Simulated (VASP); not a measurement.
# Sn2PdAu (P-3m1) in VASP: further runs

One crystal, Sn2PdAu, is run at these levels: PBEsol; tasks: single point.

Everything below comes from runs of VASP 6.6.1. Logs are shortened: lines on timing, memory, paths and dates and some standing lists are left out, and cuts for length are marked.

## 1. The undisturbed crystal

Symmetry: P-3m1, No. 164, trigonal system. Conventional cell: a = 4.163 Å, b = 4.163 Å, c = 5.698 Å, α = 90.00°, β = 90.00°, γ = 120.00°. Au (site symmetry -3m) is surrounded by 6 Sn at 2.84 Å and 2 Pd at 2.85 Å. Sn (site symmetry 3m) has 3 Pd at 2.75 Å and 3 Au at 2.84 Å as nearest neighbours. Pd (site symmetry -3m) is surrounded by 6 Sn at 2.75 Å and 2 Au at 2.85 Å.

The cell comes from a database or a generator and needn't be the stable form of this composition.

## 2. Single point, PBEsol (volume scaled by 0.94)

The input, INCAR:

```
SYSTEM = Sn2PdAu
PREC     = Accurate       ! precision mode
ENCUT    = 520            ! plane-wave cutoff, eV
EDIFF    = 1E-6           ! SCF threshold, eV
ISMEAR   = -1             ! smearing method
SIGMA    = 0.05           ! smearing width, eV
LREAL    = .FALSE.        ! projectors in reciprocal space
LASPH    = .TRUE.         ! aspherical terms in the spheres
NELM     = 60             ! most SCF steps
ALGO     = Fast           ! electronic algorithm
ISIF     = 2              ! what is computed and relaxed
LWAVE    = .FALSE.        ! write WAVECAR
LCHARG   = .FALSE.        ! write CHGCAR
GGA      = PS             ! functional
NBANDS   = 32             ! bands
```

The input, KPOINTS:

```
Automatic mesh
0
G
  7 7 5
  0 0 0
```

The input, POSCAR:

```
Sn2PdAu
1.0
    4.0780343595      0.0000000000      0.0000000000
   -2.0390171797      3.5316813528      0.0000000000
    0.0000000000      0.0000000000      5.5819724670
Au Sn Pd
1 2 1
Direct
    0.0000000000      0.0000000000      0.5000000000
    0.6666666667      0.3333333333      0.7645303700
    0.3333333333      0.6666666667      0.2354696300
    0.0000000000      0.0000000000      0.0000000000
```

Potentials or basis: VASP PAW PBE potentials, release 64 (Au, Sn_d, Pd).

Command:

```sh
$ cat potpaw_PBE.64/Au/POTCAR potpaw_PBE.64/Sn_d/POTCAR potpaw_PBE.64/Pd/POTCAR > POTCAR
$ mpirun -np 1 vasp_std > vasp.out
```

OUTCAR:

```text
SYSTEM = Sn2PdAu
   PREC = Accurate
   ENCUT = 520
   EDIFF = 1E-6
   ISMEAR = -1
   LREAL = .FALSE.
   LASPH = .TRUE.
   NELM = 60
   ISIF = 2
   GGA = PS

 ion  position               nearest neighbor table
   1  0.000  0.000  0.500-   2 2.78   3 2.78   3 2.78   2 2.78   2 2.78   3 2.78   4 2.79   4 2.79

   2  0.667  0.333  0.765-   4 2.70   4 2.70   4 2.70   1 2.78   1 2.78   1 2.78   3 3.53   3 3.53
                             3 3.53
   3  0.333  0.667  0.235-   4 2.70   4 2.70   4 2.70   1 2.78   1 2.78   1 2.78   2 3.53   2 3.53
                             2 3.53
   4  0.000  0.000  0.000-   2 2.70   3 2.70   3 2.70   2 2.70   2 2.70   3 2.70   1 2.79   1 2.79

  LATTYP: Found a hexagonal cell.
 ALAT       =     4.0780343595
 C/A-ratio  =     1.3687899549

  Lattice vectors:

 A1 = (   4.0780343595,   0.0000000000,   0.0000000000)
 A2 = (  -2.0390171797,   3.5316813528,   0.0000000000)
 A3 = (   0.0000000000,   0.0000000000,   5.5819724670)

Analysis of symmetry for initial positions (statically):
=====================================================================
 Subroutine PRICEL returns:
 Original cell was already a primitive cell.

 Routine SETGRP: Setting up the symmetry group for a
 hexagonal supercell.

 Subroutine GETGRP returns: Found 12 space group operations
 (whereof 12 operations were pure point group operations)
 out of a pool of 24 trial point group operations.

The static configuration has the point symmetry D_3d.

Analysis of symmetry for dynamics (positions and initial velocities):
=====================================================================
 Subroutine PRICEL returns:
 Original cell was already a primitive cell.

 Routine SETGRP: Setting up the symmetry group for a
 hexagonal supercell.

 Subroutine GETGRP returns: Found 12 space group operations
 (whereof 12 operations were pure point group operations)
 out of a pool of 24 trial point group operations.

The dynamic configuration has the point symmetry D_3d.

 Subroutine INISYM returns: Found 12 space group operations
 (whereof 12 operations are pure point group operations),
 and found     1 'primitive' translations

----------------------------------------------------------------------------------------

                                     Primitive cell

  volume of cell :      80.3933

  direct lattice vectors                    reciprocal lattice vectors
     4.078034360  0.000000000  0.000000000     0.245216178  0.141575626  0.000000000
    -2.039017180  3.531681353  0.000000000     0.000000000  0.283151253  0.000000000
     0.000000000  0.000000000  5.581972467     0.000000000  0.000000000  0.179148143

  length of vectors
     4.078034360  4.078034359  5.581972467     0.283151253  0.283151253  0.179148143

  position of ions in fractional coordinates (direct lattice)
     0.000000000  0.000000000  0.500000000
     0.666666667  0.333333333  0.764530370
     0.333333333  0.666666667  0.235469630
     0.000000000  0.000000000  0.000000000

  ion indices of the primitive-cell ions
   primitive index   ion index
                 1           1
                 2           2
                 3           3
                 4           4

----------------------------------------------------------------------------------------

 KPOINTS: Automatic mesh

Automatic generation of k-mesh.
 Grid dimensions read from file:
 generate k-points for:    7    7    5

 Generating k-lattice:

  Cartesian coordinates                     Fractional coordinates (reciprocal lattice)
     0.035030883  0.020225089  0.000000000     0.142857143  0.000000000  0.000000000
     0.000000000  0.040450179  0.000000000     0.000000000  0.142857143  0.000000000
     0.000000000  0.000000000  0.035829629     0.000000000  0.000000000  0.200000000

  Length of vectors
     0.040450179  0.040450179  0.035829629

  Shift w.r.t. Gamma in fractional coordinates (k-lattice)
     0.000000000  0.000000000  0.000000000

 Subroutine IBZKPT returns following result:
 ===========================================

 Found     32 irreducible k-points:

 Following reciprocal coordinates:
            Coordinates               Weight
  0.000000  0.000000  0.000000      1.000000
  0.142857 -0.000000  0.000000      6.000000
  0.285714  0.000000  0.000000      6.000000
  0.428571  0.000000  0.000000      6.000000
  0.142857  0.142857  0.000000      6.000000
  0.285714  0.142857  0.000000     12.000000
[... 16 lines left out ...]
  0.000000  0.142857  0.400000      6.000000
  0.285714  0.000000  0.400000      6.000000
 [... further k-points ...]
   k-points           NKPTS =     32   k-points in BZ     NKDIM =     32   number of bands    NBANDS=     32
   number of dos      NEDOS =    301   number of ions     NIONS =      4
   total plane-waves  NPLWV =  37800
   dimension x,y,z NGX =    30 NGY =   30 NGZ =   42
   dimension x,y,z NGXF=    60 NGYF=   60 NGZF=   84
   ions per type =               1   2   1
   NGX,Y,Z   is equivalent  to a cutoff of  12.23, 12.23, 12.51 a.u.
   NGXF,Y,Z  is equivalent  to a cutoff of  24.46, 24.46, 25.02 a.u.
 SYSTEM =  Sn2PdAu
   PREC   = accura    normal or accurate (medium, high low for compatibility)
   ISTART =      0    job   : 0-new  1-cont  2-samecut
   ICHARG =      2    charge: 1-file 2-atom 10-const
   ISPIN  =      1    spin polarized calculation?
   LNONCOLLINEAR =      F non collinear calculations
   LSORBIT =      F    spin-orbit coupling
   LASPH  =      T    aspherical Exc in radial PAW
   ENCUT  =  520.0 eV  38.22 Ry    6.18 a.u.   7.58  7.58 10.38*2*pi/ulx,y,z
   NELM   =     60;   NELMIN=  2; NELMDL= -5     # of ELM steps
   EDIFF  = 0.1E-05   stopping-criterion for ELM
   LREAL  =      F    real-space projection
   EDIFFG = 0.1E-04   stopping-criterion for IOM
   NSW    =      0    number of steps for IOM
   IBRION =     -1    ionic relax: 0-MD 1-quasi-New 2-CG
   NFREE  =      0    steps in history (QN), initial steepest desc. (CG)
   ISIF   =      2    stress and relaxation
   ISYM   =      2    0-nonsym 1-usesym 2-fastsym
   POTIM  = 0.5000    time-step for ionic-motion
   TEBEG  =    0.0;   TEEND  =   0.0 temperature during run
   PSTRESS=    0.0 pullay stress
   NELECT =      49.0000    total number of electrons
   NUPDOWN=      -1.0000    fix difference up-down
   EMIN   =  10.00;   EMAX   =-10.00  energy-range for DOS
   EFERMI =   0.00;   METHOD = LEGACY
   ISMEAR =    -1;   SIGMA  =   0.05  broadening in eV -4-tet -1-fermi 0-gaus
   EFERMI_NEDOS =   21; number of points for ismear=-14 and -15
   IALGO  =     68    algorithm
   IMIX   =      4    mixing-type and parameters
     AMIX     =   0.40;   BMIX     =  1.00
     AMIX_MAG =   1.60;   BMIX_MAG =  1.00
  volume/ion in A,a.u.               =      20.10       135.63
  Fermi-wavevector in a.u.,A,eV,Ry     =   1.388034  2.623004 26.213514  1.926639
  Thomas-Fermi vector in A             =   2.512199
   LORBIT       =      0    0 simple, 1 ext, 2 COOP (PROOUT), +10 PAW based schemes
   GGA     = PS    functional components
   LHFCALC =     F    Hartree Fock is set to
   AEXX    =    0.0000 exact exchange contribution
   IVDW    =     0    specifies the selected vdW correction
   LEPSILON=     F    determine dielectric tensor
   LRPA    =     F    only Hartree local field effects (RPA)
 non-spin polarized calculation
 RMM-DIIS sequential band-by-band and
  energy-cutoff  :      520.00
  volume of cell :       80.39
 maximum number of plane-waves:      2182
   NGX = 15   NGY = 15   NGZ = 21

 number of electron      49.0000002 magnetization

 Free energy of the ion-electron system (eV)
  ---------------------------------------------------
  ext. energy  EPLUGINS =         0.00000000
  ---------------------------------------------------
  free energy    TOTEN  =       -19.87802290 eV

  energy without entropy =      -19.86695928  energy(sigma->0) =      -19.87249109

 E-fermi :   9.5640     XC(G=0): -11.7480

 val. band max:        9.5429259813   @ k =   0.0000   0.0000   0.4000
 cond. band min:       9.5840478499   @ k =   0.1429  -0.0000   0.0000
 fundamental gap:      0.0411218686
 Fermi energy:         9.5640384255

 k-point     1 :       0.0000    0.0000    0.0000
  band No.  band energies     occupation
      1     -11.9733      2.00000
      2     -11.9733      2.00000
      3     -11.9343      2.00000
      4     -11.9343      2.00000
      5     -11.9249      2.00000
      6     -11.9249      2.00000
[... 24 lines left out ...]
     31      16.1825      0.00000
     32      16.1825      0.00000

 k-point     2 :       0.1429   -0.0000    0.0000
  band No.  band energies     occupation
      1     -11.9713      2.00000
      2     -11.9670      2.00000
      3     -11.9362      2.00000
      4     -11.9303      2.00000
      5     -11.9287      2.00000
      6     -11.9210      2.00000
[... 24 lines left out ...]
     31      16.8057      0.00000
     32      16.9225      0.00000

 k-point     3 :       0.2857    0.0000    0.0000
  band No.  band energies     occupation
      1     -11.9672      2.00000
      2     -11.9597      2.00000
      3     -11.9487      2.00000
      4     -11.9261      2.00000
      5     -11.9158      2.00000
      6     -11.9122      2.00000
[... 24 lines left out ...]
     31      16.0723      0.00000
     32      16.2388      0.00000

 k-point     4 :       0.4286    0.0000    0.0000
  band No.  band energies     occupation
      1     -11.9657      2.00000
      2     -11.9639      2.00000
      3     -11.9595      2.00000
      4     -11.9188      2.00000
      5     -11.9068      2.00000
      6     -11.9042      2.00000
[... 654 lines left out ...]
     31      16.5196      0.00000
     32      17.3687      0.00000

 k-point    23 :       0.0000    0.1429    0.4000
  band No.  band energies     occupation
      1     -11.9598      2.00000
      2     -11.9543      2.00000
      3     -11.9454      2.00000
      4     -11.9375      2.00000
      5     -11.9171      2.00000
      6     -11.9130      2.00000
[... 24 lines left out ...]
     31      16.5568      0.00000
     32      16.9358      0.00000

 k-point    24 :       0.2857    0.0000    0.4000
  band No.  band energies     occupation
      1     -11.9638      2.00000
      2     -11.9544      2.00000
      3     -11.9444      2.00000
      4     -11.9304      2.00000
      5     -11.9258      2.00000
      6     -11.9129      2.00000
[... 24 lines left out ...]
     31      17.9833      0.00000
     32      18.7273      0.00000

 [... further k-points ...]

------------------------ aborting loop because EDIFF is reached ----------------------------------------

  FORCE on cell =-STRESS in cart. coord.  units (eV):
  Direction    XX          YY          ZZ          XY          YZ          ZX
  --------------------------------------------------------------------------------------
  -------------------------------------------------------------------------------------
  Total        2.5868423      2.5868423      1.7975313      0.0000000      0.0000000     -0.0000000
  in kB       51.5537732     51.5537732     35.8234132      0.0000000      0.0000000     -0.0000000
  external PRESSURE =      46.3103199 kB  Pullay stress =       0.0000000 kB

 VOLUME and BASIS-vectors are now :
 -----------------------------------------------------------------------------
  energy-cutoff  :      520.00
  volume of cell :       80.39
      direct lattice vectors                 reciprocal lattice vectors
     4.078034360  0.000000000  0.000000000     0.245216178  0.141575626  0.000000000
    -2.039017180  3.531681353  0.000000000     0.000000000  0.283151253  0.000000000
     0.000000000  0.000000000  5.581972467     0.000000000  0.000000000  0.179148143

 POSITION                                       TOTAL-FORCE (eV/Angst)
 -----------------------------------------------------------------------------------
      0.00000      0.00000      2.79099         0.000000      0.000000      0.000000
      2.03902      1.17723      4.26759         0.000000     -0.000000     -0.027365
     -0.00000      2.35445      1.31438        -0.000000      0.000000      0.027365
      0.00000      0.00000      0.00000         0.000000      0.000000      0.000000
 -----------------------------------------------------------------------------------
    total drift:                                0.000000     -0.000000     -0.000000

  FREE ENERGIE OF THE ION-ELECTRON SYSTEM (eV)
  ---------------------------------------------------
  free  energy   TOTEN  =       -19.8780228959 eV

  energy  without entropy=      -19.8669592784  energy(sigma->0) =      -19.87249109
```

Run time: 77 s. Hardware: 1 thread of Intel Xeon Platinum 8488C (Sapphire Rapids), shared host; peak memory 0.24 GiB.

Results:

```yaml
Free_energy: -19.8780 eV
Pressure: 4.6 GPa
Largest_force: 0.027 eV/Å
Band_gap_on_the_k_mesh: none (metal or under the smearing width)
```

Forces in eV/Å, atoms in the order of the input:
```
Au   0.000  0.000  0.000
Sn   0.000  0.000 -0.027
Sn   0.000  0.000  0.027
Pd   0.000  0.000  0.000
```

Caveat: the PAW data sets were made with another functional, which shifts forces and pressure a little.

(Part 1 of 2 ends here.)
